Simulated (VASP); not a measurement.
# ZrTiSe4 (P2/m) in VASP: single point with r2SCAN

Aim: the single point of ZrTiSe4 with r2SCAN.

Program: VASP 6.6.1. These are calculated values, not measurements. Logs are shortened: lines on timing, memory, paths and dates and some standing lists are left out, and cuts for length are marked.

### Step 1. The crystal as given

The structure is monoclinic, space group P2/m (No. 10). Conventional cell: a = 6.317 Å, b = 3.704 Å, c = 6.399 Å, α = 90.00°, β = 90.20°, γ = 90.00°. Around Zr (site symmetry 2/m) lie 6 Se at 2.67 to 2.68 Å. Ti (site symmetry 2/m) has 6 Se at 2.58 to 2.59 Å as nearest neighbours. Around Se (site symmetry m) lie 1 Ti at 2.58 Å and 2 Zr at 2.68 Å. Se (site symmetry m) is surrounded by 2 Ti at 2.59 Å and 1 Zr at 2.67 Å.

### Step 2. Single point, r2SCAN

File POSCAR:

```
ZrTiSe4
1.0
    6.3167722040      0.0000000000      0.0112535909
    0.0000000000      3.7043073706      0.0000000000
    0.0114380760      0.0000000000      6.3987409053
Zr Ti Se
1 1 4
Direct
    0.0000000000      0.5000000000      0.5000000000
    0.0000000000      0.0000000000      0.0000000000
    0.2468206024      0.0000000000      0.3199072805
    0.7531793976      0.0000000000      0.6800927195
    0.2388299795      0.5000000000      0.8442603754
    0.7611700205      0.5000000000      0.1557396246
```

File INCAR.step1:

```
ALGO     = Normal         # electronic algorithm
EDIFF    = 1E-4           # SCF threshold, eV
ENCUT    = 520            # plane-wave cutoff, eV
GGA      = PE             # functional
ISMEAR   = 0              # smearing method
LASPH    = T              # aspherical terms in the spheres
LCHARG   = F              # write CHGCAR
LREAL    = F              # projectors in reciprocal space
LWAVE    = T              # write WAVECAR
NBANDS   = 33             # bands
NELM     = 100            # most SCF steps
PREC     = Accurate       # precision mode
SIGMA    = 0.1            # smearing width, eV
```

File INCAR.step2:

```
ALGO     = Normal         # electronic algorithm
EDIFF    = 1E-6           # SCF threshold, eV
ENCUT    = 520            # plane-wave cutoff, eV
ISIF     = 2              # what is computed and relaxed
ISMEAR   = 0              # smearing method
ISTART   = 1            
LASPH    = T              # aspherical terms in the spheres
LCHARG   = T              # write CHGCAR
LELF     = T              # ELF
LMIXTAU  = T            
LREAL    = F              # projectors in reciprocal space
LVHAR    = T            
LWAVE    = F              # write WAVECAR
METAGGA  = R2SCAN         # meta-GGA
NBANDS   = 33             # bands
NELM     = 100            # most SCF steps
PREC     = Accurate       # precision mode
SIGMA    = 0.1            # smearing width, eV
```

File KPOINTS:

```
k-points
0
Gamma
  4 6 4
```

Potentials or basis: VASP PAW PBE potentials, release 64 (Zr_sv, Ti_sv, Se).

Run with:

```sh
> cat potpaw_PBE.64/Zr_sv/POTCAR potpaw_PBE.64/Ti_sv/POTCAR potpaw_PBE.64/Se/POTCAR > POTCAR
> cp INCAR.step1 INCAR
> mpirun -np 1 vasp_std > vasp.out
> cp INCAR.step2 INCAR
> mpirun -np 1 vasp_std > vasp.out
```

OUTCAR:

```text
EDIFF = 1E-6
   ENCUT = 520
   ISIF = 2
   ISMEAR = 0
   ISTART = 1
   LASPH = T
   LREAL = F
   METAGGA = R2SCAN
   NELM = 100
   PREC = Accurate

 ion  position               nearest neighbor table
   1  0.000  0.500  0.500-   5 2.67   6 2.67   3 2.68   4 2.68   3 2.68   4 2.68
   2  0.000  0.000  0.000-   3 2.58   4 2.58   5 2.59   6 2.59   5 2.59   6 2.59
   3  0.247  0.000  0.320-   2 2.58   1 2.68   1 2.68
   4  0.753  0.000  0.680-   2 2.58   1 2.68   1 2.68
   5  0.239  0.500  0.844-   2 2.59   2 2.59   1 2.67
   6  0.761  0.500  0.156-   2 2.59   2 2.59   1 2.67

  LATTYP: Found a simple monoclinic cell.
 ALAT       =     6.3167822284
 B/A-ratio  =     0.5864231561
 C/A-ratio  =     1.0129763695
 COS(beta)  =    -0.0035690810

  Lattice vectors:

 A1 = (   6.3167722040,   0.0000000000,   0.0112535909)
 A2 = (   0.0000000000,  -3.7043073706,   0.0000000000)
 A3 = (  -0.0114380760,   0.0000000000,  -6.3987409053)

Analysis of symmetry for initial positions (statically):
=====================================================================
 Subroutine PRICEL returns:
 Original cell was already a primitive cell.

 Routine SETGRP: Setting up the symmetry group for a
 simple monoclinic supercell.

 Subroutine GETGRP returns: Found  4 space group operations
 (whereof  4 operations were pure point group operations)
 out of a pool of  4 trial point group operations.

The static configuration has the point symmetry C_2h.

Analysis of symmetry for dynamics (positions and initial velocities):
=====================================================================
 Subroutine PRICEL returns:
 Original cell was already a primitive cell.

 Routine SETGRP: Setting up the symmetry group for a
 simple monoclinic supercell.

 Subroutine GETGRP returns: Found  4 space group operations
 (whereof  4 operations were pure point group operations)
 out of a pool of  4 trial point group operations.

The dynamic configuration has the point symmetry C_2h.

 Subroutine INISYM returns: Found  4 space group operations
 (whereof  4 operations are pure point group operations),
 and found     1 'primitive' translations

----------------------------------------------------------------------------------------

                                     Primitive cell

  volume of cell :     149.7254

  direct lattice vectors                    reciprocal lattice vectors
     6.316772204  0.000000000  0.011253591     0.158309205  0.000000000 -0.000282986
     0.000000000  3.704307371  0.000000000     0.000000000  0.269956000  0.000000000
     0.011438076  0.000000000  6.398740905    -0.000278421  0.000000000  0.156281243

  length of vectors
     6.316782228  3.704307371  6.398751128     0.158309458  0.269956000  0.156281491

  position of ions in fractional coordinates (direct lattice)
     1.000000000  0.500000000  0.500000000
     0.000000000  0.000000000  0.000000000
     0.246820602  0.000000000  0.319907280
     0.753179398  0.000000000  0.680092720
     0.238829979  0.500000000  0.844260375
     0.761170021  0.500000000  0.155739625

  ion indices of the primitive-cell ions
   primitive index   ion index
                 1           1
                 2           2
                 3           3
                 4           4
                 5           5
                 6           6

----------------------------------------------------------------------------------------

 KPOINTS: k-points

Automatic generation of k-mesh.
 Grid dimensions read from file:
 generate k-points for:    4    6    4

 Generating k-lattice:

  Cartesian coordinates                     Fractional coordinates (reciprocal lattice)
     0.039577301  0.000000000 -0.000070746     0.250000000  0.000000000 -0.000000000
     0.000000000  0.044992667  0.000000000     0.000000000  0.166666667  0.000000000
    -0.000069605  0.000000000  0.039070311     0.000000000  0.000000000  0.250000000

  Length of vectors
     0.039577364  0.044992667  0.039070373

  Shift w.r.t. Gamma in fractional coordinates (k-lattice)
     0.000000000  0.000000000  0.000000000

 Subroutine IBZKPT returns following result:
 ===========================================

 Found     40 irreducible k-points:

 Following reciprocal coordinates:
            Coordinates               Weight
  0.000000  0.000000  0.000000      1.000000
  0.250000  0.000000  0.000000      2.000000
  0.500000  0.000000  0.000000      1.000000
  0.000000  0.166667  0.000000      2.000000
  0.250000  0.166667  0.000000      4.000000
  0.500000  0.166667  0.000000      2.000000
[... 16 lines left out ...]
  0.500000  0.333333  0.250000      4.000000
 -0.250000  0.333333  0.250000      4.000000
 [... further k-points ...]
   k-points           NKPTS =     40   k-points in BZ     NKDIM =     40   number of bands    NBANDS=     33
   number of dos      NEDOS =    301   number of ions     NIONS =      6
   total plane-waves  NPLWV =  64512
   dimension x,y,z NGX =    48 NGY =   28 NGZ =   48
   dimension x,y,z NGXF=    96 NGYF=   56 NGZF=   96
   ions per type =               1   1   4
   NGX,Y,Z   is equivalent  to a cutoff of  12.63, 12.57, 12.47 a.u.
   NGXF,Y,Z  is equivalent  to a cutoff of  25.27, 25.13, 24.94 a.u.
 SYSTEM =  unknown system
   PREC   = accura    normal or accurate (medium, high low for compatibility)
   ISTART =      1    job   : 0-new  1-cont  2-samecut
   ICHARG =      0    charge: 1-file 2-atom 10-const
   ISPIN  =      1    spin polarized calculation?
   LNONCOLLINEAR =      F non collinear calculations
   LSORBIT =      F    spin-orbit coupling
   LASPH  =      T    aspherical Exc in radial PAW
   ENCUT  =  520.0 eV  38.22 Ry    6.18 a.u.  11.75  6.89 11.90*2*pi/ulx,y,z
   NELM   =    100;   NELMIN=  2; NELMDL=  0     # of ELM steps
   EDIFF  = 0.1E-05   stopping-criterion for ELM
   LREAL  =      F    real-space projection
   EDIFFG = 0.1E-04   stopping-criterion for IOM
   NSW    =      0    number of steps for IOM
   IBRION =     -1    ionic relax: 0-MD 1-quasi-New 2-CG
   NFREE  =      0    steps in history (QN), initial steepest desc. (CG)
   ISIF   =      2    stress and relaxation
   ISYM   =      2    0-nonsym 1-usesym 2-fastsym
   POTIM  = 0.5000    time-step for ionic-motion
   TEBEG  =    0.0;   TEEND  =   0.0 temperature during run
   PSTRESS=    0.0 pullay stress
   NELECT =      48.0000    total number of electrons
   NUPDOWN=      -1.0000    fix difference up-down
   EMIN   =  10.00;   EMAX   =-10.00  energy-range for DOS
   EFERMI =   0.00;   METHOD = LEGACY
   ISMEAR =     0;   SIGMA  =   0.10  broadening in eV -4-tet -1-fermi 0-gaus
   EFERMI_NEDOS =   21; number of points for ismear=-14 and -15
   IALGO  =     38    algorithm
   IMIX   =      4    mixing-type and parameters
     AMIX     =   0.40;   BMIX     =  1.00
     AMIX_MAG =   1.60;   BMIX_MAG =  1.00
  volume/ion in A,a.u.               =      24.95       168.40
  Fermi-wavevector in a.u.,A,eV,Ry     =   1.120444  2.117332 17.080680  1.255395
  Thomas-Fermi vector in A             =   2.257090
   LORBIT       =      0    0 simple, 1 ext, 2 COOP (PROOUT), +10 PAW based schemes
   METAGGA = R2SCAN    functional components
   LHFCALC =     F    Hartree Fock is set to
   AEXX    =    0.0000 exact exchange contribution
   IVDW    =     0    specifies the selected vdW correction
   LEPSILON=     F    determine dielectric tensor
   LRPA    =     F    only Hartree local field effects (RPA)
 non-spin polarized calculation
 Gauss-broadening in eV      SIGMA  =   0.10
  energy-cutoff  :      520.00
  volume of cell :      149.73
 maximum number of plane-waves:      4084
 NGX is ok and might be reduce to    48
   NGX = 23   NGY = 13   NGZ = 23

 number of electron      47.9999992 magnetization

 Free energy of the ion-electron system (eV)
  ---------------------------------------------------
  ext. energy  EPLUGINS =         0.00000000
  ---------------------------------------------------
  free energy    TOTEN  =      -101.47661723 eV

  energy without entropy =     -101.47492190  energy(sigma->0) =     -101.47576956

 E-fermi :   3.9666     XC(G=0):  -9.9012

 val. band max:        3.8931524931   @ k =   0.0000   0.0000   0.0000
 cond. band min:       4.0259338199   @ k =   0.5000   0.5000   0.5000
 fundamental gap:      0.1327813267
 Fermi energy:         3.9665955288

 k-point     1 :       0.0000    0.0000    0.0000
  band No.  band energies     occupation
      1     -56.4941      2.00000
      2     -47.3795      2.00000
      3     -31.6795      2.00000
      4     -31.6508      2.00000
      5     -31.6505      2.00000
      6     -24.7305      2.00000
[... 25 lines left out ...]
     32       7.5260      0.00000
     33       8.5890      0.00000

 k-point     2 :       0.2500    0.0000    0.0000
  band No.  band energies     occupation
      1     -56.4941      2.00000
      2     -47.3795      2.00000
      3     -31.6795      2.00000
      4     -31.6507      2.00000
      5     -31.6505      2.00000
      6     -24.7305      2.00000
[... 25 lines left out ...]
     32       7.4906      0.00000
     33       8.5447      0.00000

 k-point     3 :       0.5000    0.0000    0.0000
  band No.  band energies     occupation
      1     -56.4941      2.00000
      2     -47.3795      2.00000
      3     -31.6795      2.00000
      4     -31.6508      2.00000
      5     -31.6505      2.00000
      6     -24.7305      2.00000
[... 25 lines left out ...]
     32       7.4228      0.00000
     33       8.5573      0.00000

 k-point     4 :       0.0000    0.1667    0.0000
  band No.  band energies     occupation
      1     -56.4936      2.00000
      2     -47.3773      2.00000
      3     -31.6777      2.00000
      4     -31.6601      2.00000
      5     -31.6499      2.00000
      6     -24.7246      2.00000
[... 673 lines left out ...]
     32       7.0014      0.00000
     33       8.5026      0.00000

 k-point    23 :       0.5000    0.3333    0.2500
  band No.  band energies     occupation
      1     -56.4926      2.00000
      2     -47.3729      2.00000
      3     -31.6793      2.00000
      4     -31.6741      2.00000
      5     -31.6482      2.00000
      6     -24.7582      2.00000
[... 25 lines left out ...]
     32       6.9574      0.00000
     33       8.1810      0.00000

 k-point    24 :      -0.2500    0.3333    0.2500
  band No.  band energies     occupation
      1     -56.4926      2.00000
      2     -47.3729      2.00000
      3     -31.6793      2.00000
      4     -31.6741      2.00000
      5     -31.6482      2.00000
      6     -24.7583      2.00000
[... 25 lines left out ...]
     32       6.9959      0.00000
     33       8.0516      0.00000

 [... further k-points ...]
[... 5 lines left out ...]
  --------------------------------------------------------------------------------------
  -------------------------------------------------------------------------------------
  Total        0.1687457      0.0387778      0.1147185      0.0000000      0.0000000      0.0928782
  in kB        1.8057093      0.4149520      1.2275769      0.0000000      0.0000000      0.9938688
  external PRESSURE =       1.1494128 kB  Pullay stress =       0.0000000 kB

 VOLUME and BASIS-vectors are now :
 -----------------------------------------------------------------------------
  energy-cutoff  :      520.00
  volume of cell :      149.73
      direct lattice vectors                 reciprocal lattice vectors
     6.316772204  0.000000000  0.011253591     0.158309205  0.000000000 -0.000282986
     0.000000000  3.704307371  0.000000000     0.000000000  0.269956000  0.000000000
     0.011438076  0.000000000  6.398740905    -0.000278421  0.000000000  0.156281243

 POSITION                                       TOTAL-FORCE (eV/Angst)
 -----------------------------------------------------------------------------------
      0.00572      1.85215      3.19937        -0.000000      0.000000      0.000000
      0.00000      0.00000      0.00000        -0.000000      0.000000      0.000000
      1.56277      0.00000      2.04978         0.010538      0.000000      0.025289
      4.76544      0.00000      4.36021        -0.010538     -0.000000     -0.025289
      1.51829      1.85215      5.40489         0.025591      0.000000      0.014165
      4.80992      1.85215      1.00510        -0.025591      0.000000     -0.014165
 -----------------------------------------------------------------------------------
    total drift:                               -0.000000     -0.000000      0.000000

  FREE ENERGIE OF THE ION-ELECTRON SYSTEM (eV)
  ---------------------------------------------------
  free  energy   TOTEN  =      -101.4766172275 eV

  energy  without entropy=     -101.4749218979  energy(sigma->0) =     -101.47576956
```

Wall time 6.4 min (1 thread of Intel Xeon Platinum 8488C (Sapphire Rapids), shared host); peak memory 0.39 GiB.

What came out:

| Property | Result |
| --- | --- |
| Free energy | -101.4766 eV |
| Pressure | 0.1 GPa |
| Largest force | 0.029 eV/Å |
| Band gap on the k mesh | 0.13 eV, indirect (least direct gap 0.29 eV) |

Forces on the atoms (eV/Å):
```
Zr   0.000  0.000  0.000
Ti   0.000  0.000  0.000
Se   0.011  0.000  0.025
Se  -0.011  0.000 -0.025
Se   0.026  0.000  0.014
Se  -0.026  0.000 -0.014
```

Caveat: the PAW data sets were made with another functional, which shifts forces and pressure a little.
